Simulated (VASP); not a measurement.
# Band gap of CdMoO4: cutoff, mesh and cell

How far does the LDA gap of CdMoO4 depend on cutoff, mesh and cell? The starting structure is a measured crystal structure from the Crystallography Open Database. The atoms were first relaxed with LDA in that cell, in a run that isn't shown, and the relaxed structure is the one below.

Calculated with VASP 6.6.1; Kohn-Sham DFT with plane waves and PAW; LDA.

## Step 1: The structure

Symmetry: I4_1/a, No. 88, tetragonal system. The conventional cell has a = 5.156 Å, b = 5.156 Å, c = 11.196 Å, α = 90.00°, β = 90.00°, γ = 90.00°. Cd has 8 O at 2.40 to 2.41 Å nearest. Nearest to Mo lie 4 O at 1.78 Å. Nearest to O lie 1 Mo at 1.78 Å and 2 Cd at 2.40 to 2.41 Å. Farther neighbours and most contacts between anions are not listed.

## Step 2: Reference bands

Contents of INCAR:

```
SYSTEM = CdMoO4
PREC = Accurate
ENCUT = 460
EDIFF = 1E-06
NELM = 100
ISMEAR = 0
SIGMA = 0.03
LREAL = .FALSE.
ALGO = Normal
GGA = CA
NBANDS = 78
LASPH = .TRUE.
LORBIT = 11
LWAVE = .FALSE.
LCHARG = .FALSE.
KPAR = 16
```

Contents of POSCAR:

```
CdMoO4
1.0
   -2.5780000000      2.5780000000      5.5980000000
    2.5780000000     -2.5780000000      5.5980000000
    2.5780000000      2.5780000000     -5.5980000000
Cd Mo O
2 2 8
Direct
    0.0000000000      0.0000000000      0.0000000000
    0.7500000000      0.2500000000      0.5000000000
    0.5000000000      0.5000000000      0.0000000000
    0.2500000000      0.7500000000      0.5000000000
    0.5802251105      0.9948166483      0.9014101060
    0.4288150045      0.8302251105      0.0854084621
    0.0934065423      0.6788150045      0.0985898940
    0.7448166483      0.3434065423      0.9145915379
    0.1697748895      0.2551833517      0.5985898940
    0.3211849955      0.4197748895      0.4145915379
    0.6565934577      0.5711849955      0.4014101060
    0.0051833517      0.9065934577      0.5854084621
```

Contents of KPOINTS:

```
Automatic mesh
0
Gamma
6 6 6
0 0 0
```

Contents of KPOINTS_OPT:

```
Line mode
8
Line-mode
Reciprocal
  0.00000000   0.00000000   0.00000000 GAMMA
  0.00000000   0.00000000   0.50000000 X

  0.00000000   0.00000000   0.50000000 X
 -0.10604008   0.10604008   0.50000000 Y

 -0.10604008   0.10604008   0.50000000 Y
 -0.30302004   0.30302004   0.30302004 S

 -0.30302004   0.30302004   0.30302004 S
  0.00000000   0.00000000   0.00000000 GAMMA

  0.00000000   0.00000000   0.00000000 GAMMA
  0.50000000   0.50000000  -0.50000000 Z

  0.50000000   0.50000000  -0.50000000 Z
  0.30302004   0.69697996  -0.30302004 S1

  0.30302004   0.69697996  -0.30302004 S1
  0.00000000   0.50000000   0.00000000 N

  0.00000000   0.50000000   0.00000000 N
  0.25000000   0.25000000   0.25000000 P

  0.25000000   0.25000000   0.25000000 P
  0.50000000   0.50000000  -0.10604008 Y1

  0.50000000   0.50000000  -0.10604008 Y1
  0.50000000   0.50000000  -0.50000000 Z

  0.00000000   0.00000000   0.50000000 X
  0.25000000   0.25000000   0.25000000 P
```

PAW data sets: Cd, Mo_sv and O (LDA family, release 64).

The run is started by

```bash
mpirun -np 16 vasp_std
```

The program printed:

```text
[banner, memory and clock lines left out]
running   16 mpi-ranks, on    1 nodes
 distrk:  each k-point on    1 cores,   16 groups
 distr:  one band on    1 cores,    1 groups

 POSCAR found type information on POSCAR CdMoO
 POSCAR found :  3 types and      12 ions
|                                                                             |
|           W    W    AA    RRRRR   N    N  II  N    N   GGGG   !!!           |
|           W    W   A  A   R    R  NN   N  II  NN   N  G    G  !!!           |
|           W    W  A    A  R    R  N N  N  II  N N  N  G       !!!           |
|           W WW W  AAAAAA  RRRRR   N  N N  II  N  N N  G  GGG   !            |
|           WW  WW  A    A  R   R   N   NN  II  N   NN  G    G                |
|           W    W  A    A  R    R  N    N  II  N    N   GGGG   !!!           |
|                                                                             |
|     For optimal performance we recommend to set                             |
|       NCORE = 2 up to number-of-cores-per-socket                            |
|     NCORE specifies how many cores store one orbital (NPAR=cpu/NCORE).      |
|     This setting can greatly improve the performance of VASP for DFT.       |
|     The default, NCORE=1 might be grossly inefficient on modern             |
|     multi-core architectures or massively parallel machines. Do your        |
|     Unfortunately you need to use the default for GW and RPA                |
|     calculations (for HF NCORE is supported but not extensively tested      |
|     yet).                                                                   |
|                                                                             |

 LDA part: xc-table for (Slater(with rela. corr.)+CA(PZ))
 , standard interpolation
 POSCAR, INCAR and KPOINTS ok, starting setup
 FFT: planning ... GRIDC
 FFT: planning ... GRID_SOFT
 FFT: planning ... GRID
 WAVECAR not read
 entering main loop
       N       E                     dE             d eps       ncg     rms          rms(c)
DAV:   1     0.902427538461E+03    0.90243E+03   -0.52168E+04  5824   0.118E+03
DAV:   2    -0.563091189147E+02   -0.95874E+03   -0.90446E+03  6120   0.371E+02
DAV:   3    -0.113938975661E+03   -0.57630E+02   -0.56939E+02  6372   0.101E+02
DAV:   4    -0.114441084192E+03   -0.50211E+00   -0.50167E+00  6128   0.102E+01
DAV:   5    -0.114443255871E+03   -0.21717E-02   -0.21716E-02  6232   0.655E-01    0.866E+01
DAV:   6    -0.975375137201E+02    0.16906E+02   -0.55939E+01  6476   0.574E+01    0.186E+01
DAV:   7    -0.948889980564E+02    0.26485E+01   -0.18596E+01  5882   0.282E+01    0.264E+01
DAV:   8    -0.937444631811E+02    0.11445E+01   -0.14937E+00  5960   0.815E+00    0.343E+00
DAV:   9    -0.937164356032E+02    0.28028E-01   -0.93627E-02  6280   0.180E+00    0.104E+00
DAV:  10    -0.937135852055E+02    0.28504E-02   -0.15918E-02  6078   0.693E-01    0.310E-01
DAV:  11    -0.937133844986E+02    0.20071E-03   -0.11989E-03  6032   0.180E-01    0.169E-01
DAV:  12    -0.937133919388E+02   -0.74401E-05   -0.11397E-04  6370   0.529E-02    0.762E-02
DAV:  13    -0.937133858292E+02    0.61095E-05   -0.20300E-05  6072   0.306E-02    0.125E-02
DAV:  14    -0.937133851819E+02    0.64735E-06   -0.21798E-06  4886   0.999E-03
   1 F= -.93713385E+02 E0= -.93713385E+02  d E =-.615913E-11
 Start KPOINTS_OPT (optional k-point list driver)
k-point batch [1-36\88]
       N       E                     dE             ncg
DAV:   1     0.194141707132E+04   -0.58395E+05     5784
DAV:   2    -0.318384670991E+05   -0.33780E+05     6136
DAV:   3    -0.338189270513E+05   -0.19805E+04     6366
DAV:   4    -0.338365606015E+05   -0.17634E+02     6112
DAV:   5    -0.338366455546E+05   -0.84953E-01     6200
DAV:   6    -0.338366465310E+05   -0.97638E-03     6144
DAV:   7    -0.338366465513E+05   -0.20321E-04     5032
DAV:   8    -0.338366465520E+05   -0.70481E-06     4394
[...]
k-point batch [73-88\88]
       N       E                     dE             ncg
DAV:   1     0.482546667728E+05   -0.35571E+05     2600
DAV:   2     0.331965330881E+05   -0.15058E+05     2742
DAV:   3     0.323100106113E+05   -0.88652E+03     2824
DAV:   4     0.323022081145E+05   -0.78025E+01     2736
DAV:   5     0.323021707194E+05   -0.37395E-01     2762
DAV:   6     0.323021702861E+05   -0.43333E-03     2736
DAV:   7     0.323021702770E+05   -0.90664E-05     2170
DAV:   8     0.323021702767E+05   -0.32734E-06     1960
```

The job ended after 69 s (16 MPI ranks of Intel Xeon Platinum 8488C (Sapphire Rapids), shared host; peak memory 10 GiB).

The logs omit lines about the potential files and the build; timing stands in the text.

OUTCAR, selected parts (step 2):

```text
ion  position               nearest neighbor table
   1  0.000  0.000  0.000-  10 2.40   7 2.40   5 2.40  12 2.40   8 2.41   9 2.41  11 2.41   6 2.41

  LATTYP: Found a body centered tetragonal cell.
 ALAT       =     5.1560000000
 C/A-ratio  =     2.1714507370

 Subroutine GETGRP returns: Found  8 space group operations
 (whereof  4 operations were pure point group operations)

The static configuration has the point symmetry S_4 .
 The point group associated with its full space group is C_4h.

 Found     36 irreducible k-points:

   k-points           NKPTS =     36   k-points in BZ     NKDIM =     36   number of bands    NBANDS=     78

   dimension x,y,z NGX =    48 NGY =   48 NGZ =   48
   dimension x,y,z NGXF=    96 NGYF=   96 NGZF=   96

   ENCUT  =  460.0 eV  33.81 Ry    5.81 a.u.  11.68 11.68 11.68*2*pi/ulx,y,z

   NELECT =     100.0000    total number of electrons

 k-points in reciprocal lattice and weights: Automatic mesh
   0.00000000  0.00000000  0.00000000       0.005
   0.16666667 -0.00000000  0.00000000       0.037
   0.33333333  0.00000000 -0.00000000       0.037
   0.50000000  0.00000000 -0.00000000       0.019
   0.16666667  0.16666667 -0.00000000       0.037
   0.33333333  0.16666667 -0.00000000       0.037
  -0.33333333 -0.16666667  0.50000000       0.037
   0.50000000  0.16666667 -0.00000000       0.037
   0.50000000 -0.16666667 -0.33333333       0.037
[...]
-0.33333333 -0.33333333  0.33333333       0.009
   0.50000000  0.50000000  0.50000000       0.005

 average (electrostatic) potential at core
       1 -37.4601       2 -37.4601       3 -79.5606       4 -79.5606       5 -72.5949
       6 -72.5949       7 -72.5949       8 -72.5949       9 -72.5949      10 -72.5949
      11 -72.5949      12 -72.5949

 E-fermi :   2.3185

 k-point     1 :       0.0000    0.0000    0.0000
  band No.  band energies     occupation
    ...
     46       1.1654      2.00000
     47       1.6229      2.00000
     48       1.9415      2.00000
     49       2.1913      2.00000
     50       2.1913      2.00000
     51       4.4986      0.00000
     52       5.7540      0.00000
     53       6.0560      0.00000
     54       6.1753      0.00000
     55       6.5392      0.00000
    ...

 k-point     2 :       0.1667   -0.0000    0.0000
  band No.  band energies     occupation
    ...
     46       1.3817      2.00000
     47       1.5873      2.00000
     48       1.9514      2.00000
     49       2.0875      2.00000
     50       2.1505      2.00000
     51       4.6904      0.00000
     52       5.7840      0.00000
     53       5.9659      0.00000
     54       6.1779      0.00000
     55       6.5711      0.00000
    ...

 k-point     3 :       0.3333    0.0000   -0.0000
  band No.  band energies     occupation
    ...
     46       1.4548      2.00000
     47       1.5292      2.00000
     48       1.7979      2.00000
     49       1.9291      2.00000
     50       2.0540      2.00000
     51       5.1542      0.00000
     52       5.6965      0.00000
     53       5.9645      0.00000
     54       6.0932      0.00000
     55       6.6791      0.00000
    ...

  Total       -5.2042611     -5.2042611     -5.9189168     -0.0000000      0.0000000      0.0000000
  in kB      -56.0287518    -56.0287518    -63.7226908     -0.0000001      0.0000000      0.0000000
  external PRESSURE =     -58.5933981 kB  Pullay stress =       0.0000000 kB

  energy-cutoff  :      460.00
  volume of cell :      148.82
      direct lattice vectors                 reciprocal lattice vectors
    -2.578000000  2.578000000  5.598000000     0.000000000  0.193948798  0.089317613
     2.578000000 -2.578000000  5.598000000     0.193948798  0.000000000  0.089317613
     2.578000000  2.578000000 -5.598000000     0.193948798  0.193948798  0.000000000

 POSITION                                       TOTAL-FORCE (eV/Angst)
 -----------------------------------------------------------------------------------
      0.00000      0.00000      0.00000        -0.000000      0.000000      0.000000
     -0.00000      2.57800      2.79900         0.000000      0.000000      0.000000
      0.00000      0.00000      5.59800        -0.000000      0.000000      0.000000
      2.57800     -0.00000      2.79900         0.000000      0.000000      0.000000
      3.39265      1.25502      3.77099         0.001059      0.001636      0.001944
      1.25502     -0.81465      6.56999         0.001636     -0.001059      0.001944
      1.76335     -1.25502      3.77099        -0.001059     -0.001636      0.001944
      1.32298      3.39265      0.97199        -0.001636      0.001059      0.001944
      1.76335      1.32298     -0.97199        -0.001059     -0.001636     -0.001944
      1.32298      0.81465      1.82701        -0.001636      0.001059     -0.001944
      0.81465      1.25502      4.62601         0.001059      0.001636     -0.001944
      3.83302     -0.81465      1.82701         0.001636     -0.001059     -0.001944
 -----------------------------------------------------------------------------------
    total drift:                                0.000000      0.000000      0.000000

  FREE ENERGIE OF THE ION-ELECTRON SYSTEM (eV)
  ---------------------------------------------------
  free  energy   TOTEN  =       -93.7133851819 eV

  energy  without entropy=      -93.7133851819  energy(sigma->0) =      -93.71338518

 total charge
# of ion       s       p       d       tot
------------------------------------------
    1        0.266   0.212   9.640  10.118
    2        0.266   0.212   9.640  10.118
    3        2.453   6.347   4.011  12.811
    4        2.453   6.347   4.011  12.811
    5        1.581   3.418   0.000   4.999
    6        1.581   3.418   0.000   4.999
    7        1.581   3.418   0.000   4.999
    8        1.581   3.418   0.000   4.999
    9        1.581   3.418   0.000   4.999
   10        1.581   3.418   0.000   4.999
   11        1.581   3.418   0.000   4.999
   12        1.581   3.418   0.000   4.999
--------------------------------------------------
tot         18.087  40.462  27.302  85.851

[... 3 further parts left out ...]
```

Spin-orbit coupling is off here; it would split degenerate levels. At this level the cell is under a tension of 5.9 GPa, so at these settings it is away from equilibrium.

The reference gap is 2.255 eV.

## Step 3: Bands with cell and atoms relaxed by LDA

Against step 2 the input has another starting structure. The cell comes from a relaxation at this level, not shown (141.69 Å³).

INCAR is that of step 2.

Contents of POSCAR:

```
CdMoO4
1.0
   -2.5531059051      2.5531059063      5.4341415877
    2.5531059051     -2.5531059063      5.4341415877
    2.5531059063      2.5531059051     -5.4341415877
Cd Mo O
2 2 8
Direct
    0.0000000000      0.0000000000      0.0000000000
    0.7500000000      0.2500000000      0.5000000000
    0.5000000000      0.5000000000      0.0000000000
    0.2500000000      0.7500000000      0.5000000000
    0.5817685322      0.0029960449      0.9055528756
    0.4262156566      0.8317685322      0.0787724873
    0.0974431692      0.6762156566      0.0944471244
    0.7529960449      0.3474431692      0.9212275127
    0.1682314678      0.2470039551      0.5944471244
    0.3237843434      0.4182314678      0.4212275127
    0.6525568308      0.5737843434      0.4055528756
    0.9970039551      0.9025568308      0.5787724873
```

KPOINTS is that of step 2.

Contents of KPOINTS_OPT:

```
Line mode
8
Line-mode
Reciprocal
  0.00000000   0.00000000   0.00000000 GAMMA
  0.00000000   0.00000000   0.50000000 X

  0.00000000   0.00000000   0.50000000 X
 -0.11036866   0.11036866   0.50000000 Y

 -0.11036866   0.11036866   0.50000000 Y
 -0.30518433   0.30518433   0.30518433 S

 -0.30518433   0.30518433   0.30518433 S
  0.00000000   0.00000000   0.00000000 GAMMA

  0.00000000   0.00000000   0.00000000 GAMMA
  0.50000000   0.50000000  -0.50000000 Z

  0.50000000   0.50000000  -0.50000000 Z
  0.30518433   0.69481567  -0.30518433 S1

  0.30518433   0.69481567  -0.30518433 S1
  0.00000000   0.50000000   0.00000000 N

  0.00000000   0.50000000   0.00000000 N
  0.25000000   0.25000000   0.25000000 P

  0.25000000   0.25000000   0.25000000 P
  0.50000000   0.50000000  -0.11036866 Y1

  0.50000000   0.50000000  -0.11036866 Y1
  0.50000000   0.50000000  -0.50000000 Z

  0.00000000   0.00000000   0.50000000 X
  0.25000000   0.25000000   0.25000000 P
```

The run is started by

```bash
mpirun -np 16 vasp_std
```

The program printed:

```text
[banner, memory and clock lines left out]
running   16 mpi-ranks, on    1 nodes
[...]
[... a notice as in an earlier step ...]

 LDA part: xc-table for (Slater(with rela. corr.)+CA(PZ))
 , standard interpolation
 POSCAR, INCAR and KPOINTS ok, starting setup
[...]
entering main loop
       N       E                     dE             d eps       ncg     rms          rms(c)
DAV:   1     0.914256759658E+03    0.91426E+03   -0.52388E+04  5816   0.120E+03
DAV:   2    -0.562532073815E+02   -0.97051E+03   -0.91509E+03  6120   0.375E+02
DAV:   3    -0.114020508814E+03   -0.57767E+02   -0.57068E+02  6330   0.102E+02
DAV:   4    -0.114517041874E+03   -0.49653E+00   -0.49610E+00  6104   0.103E+01
[...]
DAV:  12    -0.938252517162E+02    0.16740E-05   -0.43147E-05  6226   0.318E-02    0.846E-02
DAV:  13    -0.938252506793E+02    0.10369E-05   -0.21152E-05  6018   0.337E-02    0.109E-02
DAV:  14    -0.938252504390E+02    0.24026E-06   -0.48196E-06  5742   0.112E-02
   1 F= -.93825250E+02 E0= -.93825250E+02  d E =-.114882E-71
 Start KPOINTS_OPT (optional k-point list driver)
k-point batch [1-36\88]
       N       E                     dE             ncg
DAV:   1     0.383759662952E+04   -0.56480E+05     5840
DAV:   2    -0.302631769387E+05   -0.34101E+05     6136
DAV:   3    -0.322612412382E+05   -0.19981E+04     6362
DAV:   4    -0.322790347477E+05   -0.17794E+02     6160
DAV:   5    -0.322791179275E+05   -0.83180E-01     6194
DAV:   6    -0.322791188742E+05   -0.94668E-03     6192
DAV:   7    -0.322791188939E+05   -0.19697E-04     5020
DAV:   8    -0.322791188945E+05   -0.66404E-06     4338
[...]
k-point batch [73-88\88]
       N       E                     dE             ncg
DAV:   1     0.501680523051E+05   -0.36424E+05     2584
DAV:   2     0.349492126914E+05   -0.15219E+05     2728
DAV:   3     0.340589803773E+05   -0.89023E+03     2858
DAV:   4     0.340510556544E+05   -0.79247E+01     2736
DAV:   5     0.340510186122E+05   -0.37042E-01     2784
DAV:   6     0.340510181874E+05   -0.42480E-03     2752
DAV:   7     0.340510181785E+05   -0.89103E-05     2186
DAV:   8     0.340510181782E+05   -0.31461E-06     1944
```

Wall time 68 s (16 MPI ranks); peak memory 10 GiB.

From OUTCAR (step 3):

```text
  Total       -0.7561619     -0.7561619     -0.7268496     -0.0000000      0.0000000      0.0000000
  in kB       -8.5506035     -8.5506035     -8.2191434     -0.0000001      0.0000000      0.0000000
  external PRESSURE =      -8.4401168 kB  Pullay stress =       0.0000000 kB

 POSITION                                       TOTAL-FORCE (eV/Angst)
 -----------------------------------------------------------------------------------
      0.00000      0.00000      0.00000        -0.000000     -0.000000      0.000000
      0.00000      2.55311      2.71707        -0.000000     -0.000000      0.000000
      0.00000      0.00000      5.43414        -0.000000     -0.000000      0.000000
      2.55311     -0.00000      2.71707        -0.000000     -0.000000      0.000000
      0.83430      3.78964     -1.74321         0.001593     -0.002950     -0.001273
      1.23653     -0.83430      6.40800        -0.002950     -0.001593     -0.001273
      1.71880     -1.23653      3.69093        -0.001593      0.002950     -0.001273
      1.31657      3.38741      0.97386         0.002950      0.001593     -0.001273
      1.71880      1.31657     -0.97386        -0.001593      0.002950      0.001273
      1.31657      0.83430      1.74321         0.002950      0.001593      0.001273
      0.83430      1.23653      4.46028         0.001593     -0.002950      0.001273
      1.23653      1.71880      7.17735        -0.002950     -0.001593      0.001273
 -----------------------------------------------------------------------------------
    total drift:                                0.000000     -0.000000     -0.000000

  FREE ENERGIE OF THE ION-ELECTRON SYSTEM (eV)
  ---------------------------------------------------
  free  energy   TOTEN  =       -93.8252504390 eV

  energy  without entropy=      -93.8252504390  energy(sigma->0) =      -93.82525044

[... 1 part as in an earlier step ...]

[... 2 further parts left out ...]
[key lines of the parts left out:]
E-fermi :   3.0869
```

With cell and atoms relaxed by LDA the gap is 2.247 eV, -0.008 eV from the reference.

(Continued in part 2 of 2.)

[Lines on the potential files, build, host, timing and source positions are cut from VASP's logs without a mark.]

[Logs are printed without paths, hosts, clocks, repeated set-up lines and the standing remarks that a program may print on its own settings, such as how far it seeks lower states.]

[Hosts, paths, dates, database ids (printed as entryN), source tags and the programs' standing remarks are cut or masked in the printed files.]
